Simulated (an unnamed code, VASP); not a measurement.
**Cross-check of RbCl between VASP and the unnamed code**

Aim: how closely do two programs agree when they are given the same cell, functional and k mesh? The structure shown is the end of the unnamed-code relaxation below.

Method: plane waves, with VASP 6.6.1 beside it; HSE06, in the unnamed code.

### Step 1. Starting point

Symmetry: Fm-3m, No. 225, cubic system. Conventional cell: a = 6.657 Å, b = 6.657 Å, c = 6.657 Å, α = 90.00°, β = 90.00°, γ = 90.00°. Nearest to Rb lie 6 Cl at 3.33 Å. Nearest to Cl lie 6 Rb at 3.33 Å. Farther neighbours and most contacts between anions are not listed.

### Step 2. The unnamed code: relaxation, HSE06

The unnamed code runs on its default PAW (the set named soft_2) files.

This run makes the geometry at which the two programs are then compared.

File input.yaml:

```yaml
crystal:
  lattice:
    - [0.0, 3.2895, 3.2895]
    - [3.2895, 0.0, 3.2895]
    - [3.2895, 3.2895, 0.0]
  atoms:
    - { symbol: Rb, position: [0.0, 0.0, 0.0] }
    - { symbol: Cl, position: [0.5, 0.5, 0.5] }
kpoints:
  mp_grid: { grid: [4, 4, 4] }
hamiltonian:
  xc: hse06
scf:
  occupations: { method: gaussian, width: 0.02 }
output:
  forces: true
  stress: true
  eigenvalues: true
relax:
  adjacent_minimum: "off"
  f_tol: 0.005
  max_steps: 15
  cell: { stress_tol: 0.03 }
```

Command:

```bash
> dft run input.yaml --threads 4 --pin off --max-ram 8192MiB --backend cpu --events-out ev --progress --plain --runs-dir out
```

Numbers of over 12 decimals in the logs are rounded to 6 here.

Output:

```text
Engine: dft, x86_64-unknown-linux-gnu
Pseudopotentials: kind: paw
Pseudopotential: Rb, paw, valence charge 9, recommended cutoff 420 eV (normal), Rb.paw
Pseudopotential: Cl, paw, valence charge 7, recommended cutoff 420 eV (normal), Cl.paw
Functional definition: HSE06
  parameter a = 0.25
  parameter omega = 0.11/bohr
  exchange = pbe_x - a*pbe_x_sr(omega) + a*exact_x_sr(omega)
  correlation = pbe_c
Crystal: 2 atoms, lattice volume = 71.190 Å³
Basis set: ecut = 420 eV, 1411 PW (Γ), exchange–correlation on 64×64×64 points (8 copies of the dense FFT grid, shifted against one another)
Bands: 12, of which v1, the nominal top of the filled ones, is band 8 counted from 1 (7 counted from 0)
Symmetry: 48 space group operations
Space group: Fm-3m (ITA 225), of the structure as read, at distance tolerance 4.1e-5 Å
k-points: 8 of 64
Non-local potential: Rb, projectors of the file, l = 0: 3, l = 1: 2, l = 2: 2
Non-local potential: Cl, projectors of the file, l = 0: 2, l = 1: 2, l = 2: 2
PAW form: soft (Blöchl's): semilocal exchange-correlation on the pseudo side does not see the compensation charge
PAW frozen core: Rb, regenerated for the run's functional, and the local potential with it (the file was generated under x = pbe(κ = 0.804, μ = 0.219515), c = pbe(β = 0.066725))
PAW frozen core: Cl, regenerated for the run's functional, and the local potential with it (the file was generated under x = pbe(κ = 0.804, μ = 0.219515), c = pbe(β = 0.066725))
PAW one-centre angular grid: Rb, 110 points (default); XC on 64 Gauss nodes
PAW one-centre angular grid: Cl, 110 points (default); XC on 64 Gauss nodes
Initial density: superposition of atomic densities (neutral atoms: chi_scale 0, normalization atom), corrected by the library's trained network
Initial wavefunctions: pseudopotential atomic-orbital guess
Functional: x = pbe(κ = 0.804, μ = 0.219515), c = pbe(β = 0.066725), warm-up for x = pbe(κ = 0.804, μ = 0.219515) + 0.25 (exact − pbe) at short range (hse, ω = 0.207870 Å⁻¹), c = pbe(β = 0.066725); HSE06 as pw.x's `hse` composes it (authors' and Libxc's form: `xc: wpbeh`)
SCF iter   1: F=—  HF=-4350.753797 eV  |F-HF|=—  |Δ(HF+E_count)|=         —  Δρ=9.93e-4  dr2=7.83e-4  ethr=1.77e-3  ⟨swp⟩=2.4  Hψ=681  notcnv=0
preconditioner: auto → none  [insulator: Δε(μ)=4.994 eV  Ē_g=13.784 eV  σ=0.020 eV  W_gap=1.00  n_scr=14 (ndim 8)  ℏωp=16.5 eV  f_vac=0.104  D(μ)=0.00/eV (n_scr^D=0)]
iter 2 solved again at ethr=2.13e-7 eV; its pass at ethr=4.89e-6 eV (dr2=3.40e-5 eV) is discarded
SCF iter   2: F=-4350.753547 eV  HF=-4350.753558 eV  |F-HF|=1.02e-5  |Δ(HF+E_count)|=   2.39e-4  Δρ=2.40e-4  dr2=3.29e-5  ethr=2.13e-7  ⟨swp⟩=2.8  Hψ=454  notcnv=0  defer=3
SCF 1 stopped early in 2 iterations: F = -4350.753547 eV  dr2 = 3.29e-5
  greatest PAW one-centre occupation: 0.973 electrons in one spin orbital (limit 2), on the Rb atom at site 0 (counted from 0), in its partial waves of l = 0
Initial density: handed on by an earlier stage of this run
Initial wavefunctions: those handed on with the density
Functional: x = pbe(κ = 0.804, μ = 0.219515) + 0.25 (exact − pbe) at short range (hse, ω = 0.207870 Å⁻¹), c = pbe(β = 0.066725); HSE06 as pw.x's `hse` composes it (authors' and Libxc's form: `xc: wpbeh`)
Exchange kernel: α = 0.2500, screened, ω = 0.2079 Å⁻¹, Wigner–Seitz truncation, v(0) = 1041.0354 eV·Å³, q-mesh 4×4×4, nearest image of the exchange supercell L = 18.61 Å, pair-density grid 18×18×18, without the augmentation charges, whose exchange is taken in its separable form by FFT convolution over the k-point mesh (sized by the pseudopotential files, 27×27×27 at the most), smooth part of the exact exchange by density-matrix convolution
Frozen-core exchange: fock
SCF iter   1: F=—  HF=-4354.018804 eV  |F-HF|=—  |Δ(HF+E_count)|=         —  Δρ=2.20e-3  dr2=3.02e-3  ethr=2.06e-6  ⟨swp⟩=7.9  Hψ=478  notcnv=0
preconditioner: auto → none  [insulator: Δε(μ)=6.309 eV  Ē_g=15.562 eV  σ=0.020 eV  W_gap=1.00  n_scr=14 (ndim 8)  ℏωp=16.5 eV  f_vac=0.104  D(μ)=0.00/eV (n_scr^D=0)]
SCF iter   2: F=—  HF=-4354.017994 eV  |F-HF|=—  |Δ(HF+E_count)|=   8.11e-4  Δρ=1.06e-3  dr2=5.94e-4  ethr=2.06e-6  ⟨swp⟩=3.0  Hψ=243  notcnv=0
SCF iter   3: F=—  HF=-4354.019474 eV  |F-HF|=—  |Δ(HF+E_count)|=   1.48e-3  Δρ=3.39e-4  dr2=1.28e-4  ethr=2.06e-6  ⟨swp⟩=3.6  Hψ=233  notcnv=0
SCF iter   4: F=-4354.019439 eV  HF=-4354.019439 eV  |F-HF|=2.43e-8  |Δ(HF+E_count)|=   3.51e-5  Δρ=3.58e-5  dr2=1.47e-6  ethr=7.65e-7  ⟨swp⟩=3.0  Hψ=184  notcnv=0
SCF 2 stopped early in 4 iterations: F = -4354.019439 eV  dr2 = 1.47e-6
hybrid outer 1: dexx = +1.681e-3 eV, tail = 4.83e-6 eV
[...]
hybrid outer 1: dexx = +3.527e-3 eV, tail = 7.78e-6 eV
Exchange kernel: α = 0.2500, screened, ω = 0.2079 Å⁻¹, Wigner–Seitz truncation, v(0) = 1041.6488 eV·Å³, q-mesh 4×4×4, nearest image of the exchange supercell L = 18.83 Å, pair-density grid 18×18×18, without the augmentation charges, whose exchange is taken in its separable form by FFT convolution over the k-point mesh (sized by the pseudopotential files, 27×27×27 at the most), smooth part of the exact exchange by density-matrix convolution
Frozen-core exchange: fock
[...]
Exchange kernel: α = 0.2500, screened, ω = 0.2079 Å⁻¹, Wigner–Seitz truncation, v(0) = 1041.6488 eV·Å³, q-mesh 4×4×4, nearest image of the exchange supercell L = 18.83 Å, pair-density grid 18×18×18, without the augmentation charges, whose exchange is taken in its separable form by FFT convolution over the k-point mesh (sized by the pseudopotential files, 27×27×27 at the most), smooth part of the exact exchange by density-matrix convolution
Frozen-core exchange: fock
iter 1 solved again at ethr=1.26e-11 eV; its pass at ethr=1.00e-1 eV (dr2=2.01e-9 eV) is discarded
SCF iter   1: F=—  HF=-4354.024234 eV  |F-HF|=—  |Δ(HF+E_count)|=         —  Δρ=1.51e-5  dr2=1.15e-8  ethr=1.26e-11  ⟨swp⟩=19.4  Hψ=1095  notcnv=7
preconditioner: auto → none  [insulator: Δε(μ)=6.561 eV  Ē_g=15.896 eV  σ=0.020 eV  W_gap=1.00  n_scr=14 (ndim 8)  ℏωp=16.2 eV  f_vac=0.121  D(μ)=0.00/eV (n_scr^D=0)]
SCF iter   2: F=—  HF=-4354.024237 eV  |F-HF|=—  |Δ(HF+E_count)|=   3.53e-6  Δρ=7.51e-6  dr2=3.53e-9  ethr=1.26e-11  ⟨swp⟩=3.1  Hψ=245  notcnv=0  defer=1
iter 3 solved again at ethr=1.00e-12 eV; its pass at ethr=1.26e-11 eV (dr2=1.71e-11 eV) is discarded
SCF iter   3: F=—  HF=-4354.024239 eV  |F-HF|=—  |Δ(HF+E_count)|=   1.17e-6  Δρ=2.03e-7  dr2=1.98e-11  ethr=1.00e-12  ⟨swp⟩=2.0  Hψ=413  notcnv=0
SCF iter   4: F=-4354.024239 eV  HF=-4354.024239 eV  |F-HF|=3.79e-8  |Δ(HF+E_count)|=  3.68e-10  Δρ=5.91e-8  dr2=3.82e-12  ethr=1.00e-12  ⟨swp⟩=2.0  Hψ=160  notcnv=0
SCF 11 converged in 4 iterations: F = -4354.024239 eV  dr2 = 3.82e-12
hybrid outer 1: dexx = +1.640e-8 eV, tail = 1.64e-8 eV
Exchange kernel: α = 0.2500, screened, ω = 0.2079 Å⁻¹, Wigner–Seitz truncation, v(0) = 1041.6488 eV·Å³, q-mesh 4×4×4, nearest image of the exchange supercell L = 18.83 Å, pair-density grid 18×18×18, without the augmentation charges, whose exchange is taken in its separable form by FFT convolution over the k-point mesh (sized by the pseudopotential files, 27×27×27 at the most), smooth part of the exact exchange by density-matrix convolution
Frozen-core exchange: fock
SCF iter   1: F=—  HF=-4354.024239 eV  |F-HF|=—  |Δ(HF+E_count)|=         —  Δρ=1.62e-7  dr2=3.81e-12  ethr=5.89e-12  ⟨swp⟩=17.6  Hψ=646  notcnv=1
preconditioner: auto → none  [insulator: Δε(μ)=6.181 eV  Ē_g=15.473 eV  σ=0.020 eV  W_gap=1.00  n_scr=14 (ndim 8)  ℏωp=16.2 eV  f_vac=0.121  D(μ)=0.00/eV (n_scr^D=0)]
SCF iter   2: F=-4354.024239 eV  HF=-4354.024239 eV  |F-HF|=1.28e-10  |Δ(HF+E_count)|=  1.06e-10  Δρ=7.04e-8  dr2=3.69e-13  ethr=1.00e-12  ⟨swp⟩=2.0  Hψ=160  notcnv=0
SCF 12 converged in 2 iterations: F = -4354.024239 eV  dr2 = 3.69e-13
  Residual-converged pass: ⟨swp⟩=4.0  Hψ=277  notcnv=0  max |occ|·‖R‖ = 7.4e-9 eV (tolerance 1.0e-8 eV)  dr2=3.68e-13  dr2_onsite=2.54e-14  max |Δocc| = 0.0e0
hybrid outer 2: dexx = +2.473e-12 eV, tail = 8.68e-13 eV, Δε = 2.29e-6 eV (about 1.36e-7 eV left of the loop's levels)
relax step   4: F+E_penalty+E_count = -4354.02423854 eV  Δ(F+E_penalty+E_count) = -1.526e-5 eV  max|allowed force component| = 1.175e-30 eV/Å  Δτ_max = 0.0000 Å  P = +0.019 GPa  Ω = 73.745 Å³  stress off target by 1.89e-2 GPa  SCF on the basis re-selected at this cell (its energy is not comparable with the rows above)  (6 SCF iters)
basis re-selected at this cell: Δ(F+E_penalty+E_count) = -1.526e-5 eV, ΔP = -0.000 GPa vs the last step (what re-selecting the basis moved, of the pressure what is left beyond the Pulay correction that the steps carried, after the strain that the cell walked since its last selection, with what the two solves' SCF thresholds leave and, on support functions, any second-order correction that the steps lacked; it is no m [...]
hybrid SCF converged: 2 outer / 6 inner (+0 warm-up), last move |dexx| = 2.47e-12 eV, tail = 8.68e-13 eV
Stability not checked: this state was not tested for a lower state beside it, because the functional holds exact exchange (a hybrid, or Hartree-Fock), whose exchange loop this test does not read (fock_operator; see scf.lower_state_search)
Free energy (F): -4354.024239 eV
Frozen-core exchange: fock
Harris-Foulkes:  -4354.024239 eV  (|F-HF|=1.28e-10)
Internal energy: -4354.024239 eV  (E = F + TS)
E sigma→0 (E₀):  -4354.024239 eV
Fermi energy:    2.890576 eV
--- Per-component energies (eV) ---
  E_band       = -133.538917
  E_kinetic    = 354.735495
  E_local      = -822.553933  (includes V_loc(G=0)·N_el)
  E_nonlocal   = 200.782511
  E_hartree    = 225.948487
  E_xc         = -191.802639
  E_vxc        = -207.745820  (∫ρ·V_xc dr)
  E_exx        = -35.362256  (= α·E_x^exact, valence–valence)
  E_paw        = -3292.128701  (= ΣΔE_a)
  E_vpaw       = -39.929718  (= ΣTr[D̂ρ^β])
  E_aug_tail   = 0.000089  (compensation charges beyond the density's cutoff)
  E_ewald      = -793.163040
  E_core_change = -0.480252  (= ΣΔE_core)
  E_smearing   = -0.000000  (= −TS)
  E_closure    = -0.000000  (closes the sum)
  Σ components = -4354.024239   (vs F -4354.024239, Δ=0.00e0)
--- Forces (eV/Å), atoms counted from 1 ---
  atom   1  Rb     0.00000000     0.00000000    -0.00000000
  atom   2  Cl     0.00000000    -0.00000000    -0.00000000
  max |Σ_I F_I| component: 2.38e-30 eV/Å
--- Stress (GPa, compression-positive) ---
        0.018935      -0.000000      -0.000000
       -0.000000       0.018935      -0.000000
       -0.000000      -0.000000       0.018935
  P = ⅓ Tr σ = 0.0189 GPa (0.189 kbar)
--- Band table (eV; the first three rows and the last of 8) ---
  k-point 0: bands = [... 4 lower, -8.6619, -0.2001, -0.2001, -0.2001, 5.9809, 9.1706, 9.1706, 9.1706]
  k-point 1: bands = [... 4 lower, -8.6492, -0.6533, -0.3646, -0.3646, 7.2243, 8.8781, 9.9349, 9.9349]
  k-point 2: bands = [... 4 lower, -8.6369, -1.0307, -0.5198, -0.5198, 8.7163, 9.0307, 11.3812, 11.3812]
  k-point 7: bands = [... 4 lower, -8.6489, -0.6251, -0.4455, -0.4455, 8.7524, 8.7524, 10.4491, 10.5336]
--- Relaxed structure (3 steps of the walk, 3 accepted, 1 SCFs on fresh bases) ---
  F+E_penalty+E_count = -4354.02423854 eV   max|allowed force component| = 1.175e-30 eV/Å   (the final SCF, on the basis selected at the relaxed cell)
  cell:  # Å, volume = 73.7448 Å³
    - [0, 3.328387, 3.328387]
    - [3.328387, 0, 3.328387]
    - [3.328387, 3.328387, 0]
  atoms:
    - { symbol: Rb, position: [0, 0, 0] }
    - { symbol: Cl, position: [0.5, 0.5, 0.5] }
```

The job ended after 14 s (4 threads of Intel Xeon Platinum 8488C (Sapphire Rapids), shared host; peak memory 0.8 GiB).

The column dr2 measures how far the density is from self-consistency, as an energy; F and HF (Harris–Foulkes) agree once it is small.

(Continued in part 2 of 2.)

[Lines on the potential files, build, host, timing and source positions are cut from VASP's logs without a mark.]

[Logs are printed without paths, hosts, clocks, repeated set-up lines and the standing remarks that a program may print on its own settings, such as how far it seeks lower states.]

[Hosts, paths, dates, database ids (printed as entryN), source tags and the programs' standing remarks are cut or masked in the printed files.]

[VASP runs that did not converge can be left out without a line of their own.]
